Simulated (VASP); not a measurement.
# A VASP study of Co3Sn2S2 (r2SCAN): structure first, properties next, part 7 of 7

What structure and properties does r2SCAN give Co3Sn2S2, and how near are they to the measured ones? The start is a cell from a database of measured crystal structures.

VASP 6.6.1; r2SCAN, spin-polarised from a ferromagnetic start; plane waves and PAW (Co, Sn_d, S).

Still holding for the runs below: The magnetic state follows from one typed start and may not be the lowest. The k-mesh is coarse for a metal.

So far. Step 10 (Volume scan with r2SCAN (run 4)): The pressure falls from 2.86 to -0.04 GPa. Step 10 (Volume scan with r2SCAN (run 4)): The run ends at a pressure of -0.04 GPa, with forces up to 0.0069 eV/Å.

## (11) Volume scan with r2SCAN (run 5)

Contents of INCAR:

```
SYSTEM = Co3Sn2S2
PREC = Accurate
ENCUT = 400
EDIFF = 1E-06
NELM = 100
ISMEAR = 0
SIGMA = 0.05
LREAL = .FALSE.
ALGO = Normal
METAGGA = R2SCAN
LASPH = .TRUE.
NBANDS = 46
ISPIN = 2
MAGMOM = 0.428 0.428 0.428 -0.046 -0.058 -0.011 -0.011
LMAXMIX = 4
LORBIT = 11
LWAVE = .FALSE.
LCHARG = .FALSE.
KPAR = 4
ISIF = 2
```

Contents of POSCAR:

```
Co3Sn2S2
1.0
    2.6990813014      1.5583153160      4.3648607465
   -2.6990813014      1.5583153160      4.3648607465
    0.0000000000     -3.1166306319      4.3648607465
Co Sn S
3 2 2
Direct
    0.0000000000      0.0000000000      0.5000000000
    0.5000000000      0.0000000000      0.0000000000
    0.0000000000      0.5000000000      0.0000000000
    0.5000000000      0.5000000000      0.5000000000
    0.0000000000      0.0000000000      0.0000000000
    0.2804100339      0.2804100339      0.2804100339
    0.7195899661      0.7195899661      0.7195899661
```

Contents of KPOINTS:

```
Automatic mesh
0
Gamma
5 5 5
0 0 0
```

Potentials, in the order of the species: Co, Sn_d and S (PBE family, release 64).

Command:

```
$ mpirun -np 4 vasp_std
```

The log of the run:

```text
[... set-up lines as in an earlier step ...]
 entering main loop
       N       E                     dE             d eps       ncg     rms          rms(c)
DAV:   1     0.554712222203E+03    0.55471E+03   -0.25445E+04  3610   0.179E+03
DAV:   2    -0.199191024483E+02   -0.57463E+03   -0.54664E+03  3496   0.489E+02
DAV:   3    -0.115823250838E+03   -0.95904E+02   -0.92033E+02  3756   0.186E+02
DAV:   4    -0.121584814869E+03   -0.57616E+01   -0.56943E+01  3998   0.484E+01
[...]
DAV:  15    -0.107288792507E+03   -0.18899E-04   -0.21712E-05  4068   0.309E-02    0.191E-02
DAV:  16    -0.107288794230E+03   -0.17223E-05   -0.49132E-06  3614   0.161E-02    0.965E-03
DAV:  17    -0.107288793822E+03    0.40713E-06   -0.70609E-07  2210   0.882E-03
   1 F= -.10728879E+03 E0= -.10728742E+03  d E =-.275417E-02  mag=     1.0000
```

Elapsed: 72 s, on 4 MPI ranks of Intel Xeon 6975P-C (Granite Rapids), shared host; peak memory 1.3 GiB; 4.8 min of CPU time.

OUTCAR, selected parts (step 11):

```text
  Total       -1.7058979     -1.7058979     -1.9758208     -0.0000000     -0.0000000      0.0000000
  in kB      -24.8125079    -24.8125079    -28.7385718     -0.0000000     -0.0000000      0.0000000
  external PRESSURE =     -26.1211959 kB  Pullay stress =       0.0000000 kB

 POSITION                                       TOTAL-FORCE (eV/Angst)
 -----------------------------------------------------------------------------------
      0.00000     -1.55832      2.18243         0.000000      0.000000      0.000000
      1.34954      0.77916      2.18243        -0.000000     -0.000000      0.000000
     -1.34954      0.77916      2.18243        -0.000000     -0.000000     -0.000000
      0.00000      0.00000      6.54729        -0.000000      0.000000      0.000000
      0.00000      0.00000      0.00000        -0.000000      0.000000     -0.000000
      0.00000      0.00000      3.67185        -0.000000     -0.000000     -0.253691
      0.00000      0.00000      9.42273        -0.000000      0.000000      0.253691
 -----------------------------------------------------------------------------------
    total drift:                               -0.000000      0.000000      0.000000

  FREE ENERGIE OF THE ION-ELECTRON SYSTEM (eV)
  ---------------------------------------------------
  free  energy   TOTEN  =      -107.2887938224 eV

  energy  without entropy=     -107.2860396485  energy(sigma->0) =     -107.28741674

 magnetization (x)
# of ion       s       p       d       tot
------------------------------------------
    1       -0.001  -0.015   0.451   0.436
    2       -0.001  -0.015   0.451   0.436
    3       -0.001  -0.015   0.451   0.436
    4        0.007  -0.045  -0.010  -0.048
    5        0.004  -0.054  -0.010  -0.060
    6       -0.002  -0.011   0.000  -0.013
    7       -0.002  -0.011   0.000  -0.013
--------------------------------------------------
tot          0.005  -0.168   1.334   1.172

[... 1 part as in an earlier step ...]

[... 2 further parts left out ...]
[key lines of the parts left out:]
E-fermi :   9.3974
```

The pressure falls from -0.04 to -2.61 GPa.

The run ends at a pressure of -2.61 GPa, with forces up to 0.25 eV/Å.

## (12) Volume scan with r2SCAN (run 6)

INCAR is that of step 11.

POSCAR: that of step 11 with these lines changed.

```diff
@@ -2,5 +2,5 @@
 1.0
-    2.6990813014      1.5583153160      4.3648607465
-   -2.6990813014      1.5583153160      4.3648607465
-    0.0000000000     -3.1166306319      4.3648607465
+    2.7166082945      1.5684345301      4.3932047923
+   -2.7166082945      1.5684345301      4.3932047923
+    0.0000000000     -3.1368690603      4.3932047923
 Co Sn S
```

KPOINTS is that of step 11.

Command:

```
$ mpirun -np 4 vasp_std
```

The log of the run:

```text
[... set-up lines as in an earlier step ...]
 entering main loop
       N       E                     dE             d eps       ncg     rms          rms(c)
DAV:   1     0.555665185353E+03    0.55567E+03   -0.25336E+04  3598   0.179E+03
DAV:   2    -0.189644694850E+02   -0.57463E+03   -0.54591E+03  3496   0.493E+02
DAV:   3    -0.115727104302E+03   -0.96763E+02   -0.92916E+02  3766   0.187E+02
DAV:   4    -0.121615450647E+03   -0.58883E+01   -0.58189E+01  4060   0.489E+01
[...]
DAV:  15    -0.107241204418E+03   -0.20823E-04   -0.23204E-05  4168   0.314E-02    0.193E-02
DAV:  16    -0.107241206391E+03   -0.19722E-05   -0.51862E-06  3580   0.160E-02    0.989E-03
DAV:  17    -0.107241205997E+03    0.39399E-06   -0.77540E-07  2216   0.889E-03
   1 F= -.10724121E+03 E0= -.10723978E+03  d E =-.284511E-02  mag=     1.0000
```

Wall time 71 s (4 MPI ranks); peak memory 1.3 GiB; 4.7 min of CPU time.

From OUTCAR (step 12):

```text
  Total       -3.2515723     -3.2515723     -3.7880462     -0.0000000      0.0000000      0.0000000
  in kB      -46.3850338    -46.3850338    -54.0380581     -0.0000000      0.0000000      0.0000000
  external PRESSURE =     -48.9360419 kB  Pullay stress =       0.0000000 kB

 POSITION                                       TOTAL-FORCE (eV/Angst)
 -----------------------------------------------------------------------------------
      0.00000     -1.56843      2.19660        -0.000000      0.000000     -0.000000
      1.35830      0.78422      2.19660        -0.000000      0.000000     -0.000000
     -1.35830      0.78422      2.19660         0.000000      0.000000     -0.000000
      0.00000     -0.00000      6.58981         0.000000      0.000000     -0.000000
      0.00000      0.00000      0.00000         0.000000      0.000000     -0.000000
      0.00000     -0.00000      3.69570         0.000000      0.000000     -0.481173
      0.00000     -0.00000      9.48392         0.000000     -0.000000      0.481173
 -----------------------------------------------------------------------------------
    total drift:                               -0.000000      0.000000      0.000000

  FREE ENERGIE OF THE ION-ELECTRON SYSTEM (eV)
  ---------------------------------------------------
  free  energy   TOTEN  =      -107.2412059966 eV

  energy  without entropy=     -107.2383608849  energy(sigma->0) =     -107.23978344

 magnetization (x)
# of ion       s       p       d       tot
------------------------------------------
    1       -0.001  -0.015   0.460   0.444
    2       -0.001  -0.015   0.460   0.444
    3       -0.001  -0.015   0.460   0.444
    4        0.007  -0.048  -0.010  -0.051
    5        0.004  -0.057  -0.010  -0.063
    6       -0.002  -0.014   0.000  -0.015
    7       -0.002  -0.014   0.000  -0.015
--------------------------------------------------
tot          0.005  -0.178   1.359   1.186

[... 1 part as in an earlier step ...]

[... 2 further parts left out ...]
[key lines of the parts left out:]
E-fermi :   9.1034
```

The pressure falls from -2.61 to -4.89 GPa.

The run ends at a pressure of -4.89 GPa, with forces up to 0.48 eV/Å.

## (13) Volume scan with r2SCAN (run 7)

A prediction first. A parabola through the 6 pressures of evenly scaled cells so far, P = -0.05 -137.1 t +353 t² GPa with t = ln(V/V₁) and V₁ the volume at scale 1, gives -6.84 GPa at t = +0.0583.

INCAR is that of step 12.

POSCAR: that of step 12 with these lines changed.

```diff
@@ -2,5 +2,5 @@
 1.0
-    2.7166082945      1.5684345301      4.3932047923
-   -2.7166082945      1.5684345301      4.3932047923
-    0.0000000000     -3.1368690603      4.3932047923
+    2.7339119986      1.5784248283      4.4211877429
+   -2.7339119986      1.5784248283      4.4211877429
+    0.0000000000     -3.1568496567      4.4211877429
 Co Sn S
```

KPOINTS is that of step 12.

Command:

```
$ mpirun -np 4 vasp_std
```

The log of the run:

```text
[... set-up lines as in an earlier step ...]
 entering main loop
       N       E                     dE             d eps       ncg     rms          rms(c)
DAV:   1     0.554678962789E+03    0.55468E+03   -0.25544E+04  3608   0.177E+03
DAV:   2    -0.189137147251E+02   -0.57359E+03   -0.54584E+03  3496   0.488E+02
DAV:   3    -0.115690052014E+03   -0.96776E+02   -0.92583E+02  3778   0.186E+02
DAV:   4    -0.121607013934E+03   -0.59170E+01   -0.58504E+01  4026   0.486E+01
[...]
DAV:  15    -0.107164366630E+03   -0.22760E-04   -0.25151E-05  4150   0.320E-02    0.204E-02
DAV:  16    -0.107164368967E+03   -0.23371E-05   -0.57018E-06  3592   0.167E-02    0.107E-02
DAV:  17    -0.107164368546E+03    0.42175E-06   -0.92248E-07  2210   0.916E-03
   1 F= -.10716437E+03 E0= -.10716291E+03  d E =-.292315E-02  mag=     1.0000
```

Run time: 73 s. Hardware: 4 MPI ranks; peak memory 1.3 GiB; 4.8 min of CPU time.

Parts of OUTCAR (step 13):

```text
  Total       -4.6804786     -4.6804786     -5.4623763      0.0000000      0.0000000      0.0000000
  in kB      -65.5091859    -65.5091859    -76.4528285      0.0000000      0.0000000      0.0000000
  external PRESSURE =     -69.1570667 kB  Pullay stress =       0.0000000 kB

 POSITION                                       TOTAL-FORCE (eV/Angst)
 -----------------------------------------------------------------------------------
      0.00000     -1.57842      2.21059         0.000000     -0.000000     -0.000000
      1.36696      0.78921      2.21059        -0.000000     -0.000000     -0.000000
     -1.36696      0.78921      2.21059         0.000000      0.000000     -0.000000
      0.00000     -0.00000      6.63178        -0.000000     -0.000000     -0.000000
      0.00000      0.00000      0.00000        -0.000000     -0.000000     -0.000000
      0.00000     -0.00000      3.71924        -0.000000      0.000000     -0.690737
      0.00000     -0.00000      9.54433        -0.000000     -0.000000      0.690737
 -----------------------------------------------------------------------------------
    total drift:                               -0.000000      0.000000      0.000000

  FREE ENERGIE OF THE ION-ELECTRON SYSTEM (eV)
  ---------------------------------------------------
  free  energy   TOTEN  =      -107.1643685456 eV

  energy  without entropy=     -107.1614453925  energy(sigma->0) =     -107.16290697

 magnetization (x)
# of ion       s       p       d       tot
------------------------------------------
    1       -0.001  -0.015   0.468   0.452
    2       -0.001  -0.015   0.468   0.452
    3       -0.001  -0.015   0.468   0.452
    4        0.007  -0.051  -0.010  -0.054
    5        0.004  -0.060  -0.010  -0.066
    6       -0.002  -0.016   0.000  -0.018
    7       -0.002  -0.016   0.000  -0.018
--------------------------------------------------
tot          0.004  -0.189   1.385   1.200

[... 1 part as in an earlier step ...]

[... 2 further parts left out ...]
[key lines of the parts left out:]
E-fermi :   8.8194
```

The pressure falls from -4.89 to -6.92 GPa. The parabola predicted -6.84 GPa, +0.08 GPa off.

## (14) Comparing the runs

Times are for 4 MPI ranks of Intel Xeon 6975P-C (Granite Rapids), shared host. Results by setting:

| no. | volume scale | energy above the lowest point (meV/atom) | pressure (GPa) | time | memory (GiB) |
| --- | --- | --- | --- | --- | --- |
| 1 | 0.94 | 27.92 | 9.799 | 73 s | 1.2 |
| 2 | 0.96 | 12.21 | 6.122 | 73 s | 1.3 |
| 3 | 0.98 | 3.15 | 2.858 | 85 s | 1.2 |
| 4 | 1 | 0 | -0.03804 | 74 s | 1.3 |
| 5 | 1.02 | 2.19 | -2.612 | 72 s | 1.3 |
| 6 | 1.04 | 9 | -4.894 | 71 s | 1.3 |
| 7 | 1.06 | 19.98 | -6.916 | 73 s | 1.3 |

## (15) Fit for r2SCAN

This step: Birch-Murnaghan fit, r2SCAN; plane waves and PAW (VASP 6.6.1).

This step runs nothing: it gathers the runs above.

Numbers from this step:

* pressure derivative of the bulk modulus: 4.923
* r.m.s. error of the fit: 1.37e-5 eV/atom
* minimum inside the sampled range: yes
* bulk modulus: 135.6 GPa
* equilibrium volume of the fit: 15.45 Å³/atom

The energy above the fitted minimum by volume:

| volume (Å³/atom) | energy above the fitted minimum (eV/atom) |
| --- | --- |
| 14.502 | 0.0279 |
| 14.810 | 0.0122 |
| 15.119 | 0.00314 |
| 15.428 | -1.3e-5 |
| 15.736 | 0.00218 |
| 16.045 | 0.00899 |
| 16.353 | 0.0200 |

The fitted volume lies +0.15 % from the relaxed one. At a finite cutoff and mesh the minimum of the energy and the zero of the stress don't quite coincide, and the relaxation stops at a threshold. The atoms bear forces along the scan, since they were held; freeing them would lower the modulus.

## (16) What came out

- relaxed volume: 15.43 Å³/atom
- relaxed conventional cell a, b, c: 5.363, 5.363, 13.008 Å; angles 90.0, 90.0, 120.0°
- space group after relaxing, within 0.02 Å: R-3m (No. 166)
- moment of the cell (7×7×7 mesh): 1 μB
- largest site moment (7×7×7 mesh): 0.426 μB on Co1
- band gap: none; bands overlap by 0.09 eV
- DOS at the Fermi level: 0.312 states/eV/cell
- highest zone-centre mode: 428 cm⁻¹
- bulk modulus from the fit: 136 GPa
- volume from the fit: 15.5 Å³/atom

**Reading.** With r2SCAN, Co3Sn2S2 relaxes to 15.43 Å³/atom in space group R-3m, has bands that overlap by only 0.09 eV (a semimetal, or a small gap that this level closes), keeps moments of up to 0.426 μB (7×7×7 mesh) and has a bulk modulus of 136 GPa at fixed shape and positions, an upper bound. Against the listed cell the volume lies -0.7 % (a +0.1 %, c -0.9 %). Band structure (r2SCAN), spin up: Of the bands kept, 3 cross the Fermi level on this path. Band structure (r2SCAN), spin down: The path shows an indirect gap of 0.67 eV (valence top between L and B1, conduction bottom between Γ and X). The least direct gap is 0.73 eV. Vibrations at Γ (r2SCAN): The highest mode in this list at Γ, 427.6 cm⁻¹, has its largest share on S (55 % of the kinetic energy). Spin-orbit coupling is left out, and with elements this heavy it would split and shift bands near the Fermi level. Only the typed magnetic starts were tried, so the magnetic ground state may differ and with it the other results. Modes at Γ alone can't show that the crystal is stable at other wave vectors. No search among competing phases was made, and a listed structure need not be the one stable at ambient conditions. All values are for a static lattice at zero temperature.

Computed beside measured:

```
                                            quantity  measured           r2SCAN
                              lattice constant a (Å)     5.359   5.363 (+0.1 %)
                              lattice constant c (Å)    13.115  13.008 (-0.8 %)
moment of Co (spin part, within the PAW sphere) (μB)      0.28   0.43 (+52.1 %)
```

Measured values from arxiv:2102.07050 (2021) and arxiv:2006.07339 (2020).

Verdict: The lattice constant a is off by +0.1 %. The lattice constant c is off by -0.8 %. The moment of Co is off by +52.1 %. For lattice constants the calculation has a static lattice, without zero-point motion or thermal expansion (measured at up to 10 K).

[Lines on the potential files, build, host, timing and source positions are cut from VASP's logs without a mark.]

[Logs are printed without paths, hosts, clocks, repeated set-up lines and the standing remarks that a program may print on its own settings, such as how far it seeks lower states.]

[Hosts, paths, dates, database ids (printed as entryN), source tags and the programs' standing remarks are cut or masked in the printed files.]

[A measured line is paired with the nearest computed mode of its activity, which favours agreement.]

[In band tables of VASP the shares of atoms and orbitals are scaled to a sum of 1 inside the atoms' spheres.]
